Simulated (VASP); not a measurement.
# LaTl (Pm-3m) in VASP: single point with LDA

Aim: the single point of LaTl with LDA.

Everything below comes from runs of VASP 6.6.1. Logs are shortened: lines on timing, memory, paths and dates and some standing lists are left out, and cuts for length are marked.

## (1) The cell of the first run

It takes space group Pm-3m (No. 221, cubic). Conventional cell: a = 3.936 Å, b = 3.936 Å, c = 3.936 Å, α = 90.00°, β = 90.00°, γ = 90.00°. Within 4.5 Å of La (site symmetry m-3m) lie 8 Tl at 3.41 Å and 6 La at 3.94 Å. Within 4.5 Å of Tl (site symmetry m-3m) lie 8 La at 3.41 Å and 6 Tl at 3.94 Å.

## (2) Single point, LDA, non-collinear spin, zero start, spin-orbit coupling

INCAR

```
PREC = Accurate
ENCUT = 520
EDIFF = 1E-7
ISMEAR = -1
SIGMA = 0.05
LREAL = False
LASPH = True
NELM = 150
ALGO = Normal
ISIF = 2
LWAVE = False
LCHARG = True
MAGMOM = 0 0 0 0 0 0
LORBIT = 11
LSORBIT = True
GGA_COMPAT = False
LORBMOM = True
LMAXMIX = 6
LVHAR = True
NBANDS = 36
```

KPOINTS

```
regular mesh
0
Gamma
  5 5 5
```

POSCAR

```
LaTl
1.0
    3.9360000000      0.0000000000      0.0000000000
    0.0000000000      3.9360000000      0.0000000000
    0.0000000000      0.0000000000      3.9360000000
La Tl
1 1
Direct
    0.0000000000      0.0000000000      0.0000000000
    0.5000000000      0.5000000000      0.5000000000
```

Potentials or basis: VASP PAW LDA potentials, release 64 (La, Tl_d).

The run is started by

```sh
cat potpaw_LDA.64/La/POTCAR potpaw_LDA.64/Tl_d/POTCAR > POTCAR
mpirun -np 1 vasp_ncl > vasp.out
```

OUTCAR:

```text
PREC = Accurate
   ENCUT = 520
   EDIFF = 1E-7
   ISMEAR = -1
   LREAL = False
   LASPH = True
   NELM = 150
   ISIF = 2
   LORBIT = 11
   LSORBIT = True

 ion  position               nearest neighbor table
   1  0.000  0.000  0.000-   2 3.41   2 3.41   2 3.41   2 3.41   2 3.41   2 3.41   2 3.41   2 3.41

   2  0.500  0.500  0.500-   1 3.41   1 3.41   1 3.41   1 3.41   1 3.41   1 3.41   1 3.41   1 3.41

  LATTYP: Found a simple cubic cell.
 ALAT       =     3.9360000000

  Lattice vectors:

 A1 = (   3.9360000000,   0.0000000000,   0.0000000000)
 A2 = (   0.0000000000,   3.9360000000,   0.0000000000)
 A3 = (   0.0000000000,   0.0000000000,   3.9360000000)

Analysis of symmetry for initial positions (statically):
=====================================================================
 Subroutine PRICEL returns:
 Original cell was already a primitive cell.

 Routine SETGRP: Setting up the symmetry group for a
 simple cubic supercell.

 Subroutine GETGRP returns: Found 48 space group operations
 (whereof 48 operations were pure point group operations)
 out of a pool of 48 trial point group operations.

The static configuration has the point symmetry O_h .

Analysis of symmetry for dynamics (positions and initial velocities):
=====================================================================
 Subroutine PRICEL returns:
 Original cell was already a primitive cell.

 Routine SETGRP: Setting up the symmetry group for a
 simple cubic supercell.

 Subroutine GETGRP returns: Found 48 space group operations
 (whereof 48 operations were pure point group operations)
 out of a pool of 48 trial point group operations.

The dynamic configuration has the point symmetry O_h .

Analysis of structural, dynamic, and magnetic symmetry:
=====================================================================
 Subroutine PRICEL returns:
 Original cell was already a primitive cell.

 Routine SETGRP: Setting up the symmetry group for a
 simple cubic supercell.

 Subroutine GETGRP returns: Found 48 space group operations
 (whereof 48 operations were pure point group operations)
 out of a pool of 48 trial point group operations.

The overall configuration has the point symmetry O_h .

[... 554 lines left out ...]
 -----------------------------------------------------------------------------------
    total drift:                                0.000000      0.000000      0.000000

  FREE ENERGIE OF THE ION-ELECTRON SYSTEM (eV)
  ---------------------------------------------------
  free  energy   TOTEN  =       -10.1600886134 eV

  energy  without entropy=      -10.1362377012  energy(sigma->0) =      -10.14816316

 orbital moment (x)

 # of ion     p       d       f       tot
 ------------------------------------------------
  1        -0.000   0.000   0.000   0.000
  2         0.000   0.000   0.000   0.000
 ------------------------------------------------
           -0.000   0.000   0.000   0.000

 orbital moment (y)

 # of ion     p       d       f       tot
 ------------------------------------------------
  1         0.000   0.000   0.000   0.000
  2         0.000  -0.000   0.000  -0.000
 ------------------------------------------------
            0.000  -0.000   0.000  -0.000

 orbital moment (z)

 # of ion     p       d       f       tot
 ------------------------------------------------
  1         0.000  -0.000  -0.000  -0.000
  2         0.000   0.000   0.000   0.000
 ------------------------------------------------
            0.000  -0.000  -0.000  -0.000

 Spin-Orbit-Coupling matrix elements

 Ion:    1  E_soc:     -0.6070939
 l=   1
     0.0000000    -0.0997925    -0.0997925
    -0.0997925     0.0000000    -0.0997925
    -0.0997925    -0.0997925     0.0000000
 l=   2
     0.0000000    -0.0005886     0.0000000    -0.0005886    -0.0009487
    -0.0005886     0.0000000    -0.0007115    -0.0005886    -0.0002372
     0.0000000    -0.0007115     0.0000000    -0.0007115     0.0000000
    -0.0005886    -0.0005886    -0.0007115     0.0000000    -0.0002372
    -0.0009487    -0.0002372     0.0000000    -0.0002372     0.0000000
 l=   3
     0.0000000     0.0000506     0.0000000     0.0000000     0.0000000    -0.0000356     0.0000531
     0.0000506     0.0000000     0.0000844     0.0000000     0.0000844     0.0001350     0.0000506
     0.0000000     0.0000844     0.0000000     0.0000165    -0.0000407     0.0000315     0.0000000
     0.0000000     0.0000000     0.0000165     0.0000000     0.0000165     0.0000000     0.0000000
     0.0000000     0.0000844    -0.0000407     0.0000165     0.0000000     0.0000315     0.0000000
    -0.0000356     0.0001350     0.0000315     0.0000000     0.0000315     0.0000000    -0.0000356
     0.0000531     0.0000506     0.0000000     0.0000000     0.0000000    -0.0000356     0.0000000

 Ion:    2  E_soc:     -0.8032658
 l=   1
     0.0000000    -0.0806911    -0.0806911
    -0.0806911     0.0000000    -0.0806911
    -0.0806911    -0.0806911     0.0000000
 l=   2
     0.0000000    -0.0110706     0.0000000    -0.0110706    -0.0421159
    -0.0110706     0.0000000    -0.0315870    -0.0110706    -0.0105290
     0.0000000    -0.0315870     0.0000000    -0.0315870     0.0000000
    -0.0110706    -0.0110706    -0.0315870     0.0000000    -0.0105290
    -0.0421159    -0.0105290     0.0000000    -0.0105290     0.0000000
 l=   3
     0.0000000     0.0000000     0.0000000     0.0000000     0.0000000     0.0000000     0.0000000
     0.0000000     0.0000000     0.0000000     0.0000000     0.0000000     0.0000000     0.0000000
     0.0000000     0.0000000     0.0000000     0.0000000     0.0000000     0.0000000     0.0000000
     0.0000000     0.0000000     0.0000000     0.0000000     0.0000000     0.0000000     0.0000000
     0.0000000     0.0000000     0.0000000     0.0000000     0.0000000     0.0000000     0.0000000
     0.0000000     0.0000000     0.0000000     0.0000000     0.0000000     0.0000000     0.0000000
     0.0000000     0.0000000     0.0000000     0.0000000     0.0000000     0.0000000     0.0000000

 total charge

# of ion       s       p       d       f       tot
--------------------------------------------------
    1        2.045   5.610   0.756   0.115   8.526
    2        1.092   0.668   9.598   0.000  11.358
--------------------------------------------------
tot          3.137   6.279  10.353   0.115  19.884

 magnetization (x)

# of ion       s       p       d       f       tot
--------------------------------------------------
    1       -0.000   0.000   0.000  -0.000  -0.000
    2        0.000   0.000  -0.000   0.000  -0.000
--------------------------------------------------
tot         -0.000   0.000   0.000  -0.000  -0.000

 magnetization (y)

# of ion       s       p       d       f       tot
--------------------------------------------------
    1        0.000   0.000   0.000   0.000   0.000
    2       -0.000   0.000  -0.000   0.000   0.000
--------------------------------------------------
tot          0.000   0.000   0.000   0.000   0.000

 magnetization (z)

# of ion       s       p       d       f       tot
--------------------------------------------------
    1       -0.000   0.000  -0.000   0.000  -0.000
    2        0.000   0.000  -0.000   0.000  -0.000
--------------------------------------------------
tot         -0.000   0.000  -0.000   0.000  -0.000
```

stdout:

```text
POSCAR found type information on POSCAR LaTl
 POSCAR found :  2 types and       2 ions
 scaLAPACK will be used
 LDA part: xc-table for (Slater(with rela. corr.)+CA(PZ))
 , standard interpolation
 POSCAR, INCAR and KPOINTS ok, starting setup
 FFT: planning ... GRIDC
 FFT: planning ... GRID_SOFT
 FFT: planning ... GRID
 WAVECAR not read
 entering main loop
```

It took 55 s on 1 thread of AMD EPYC 7R43 (Zen 3), shared host; peak memory 0.21 GiB.

What came out:

```yaml
Free_energy: -10.1601 eV
Pressure: -2.7 GPa
Net_moment: 0.00 μB per cell
Valence_electrons_inside_the_program's_atomic_spheres: La 8.53; Tl 11.36
```

Moments on the atoms (μB; x, y, z):
```
La  0.00 0.00 0.00
Tl  0.00 0.00 0.00
```
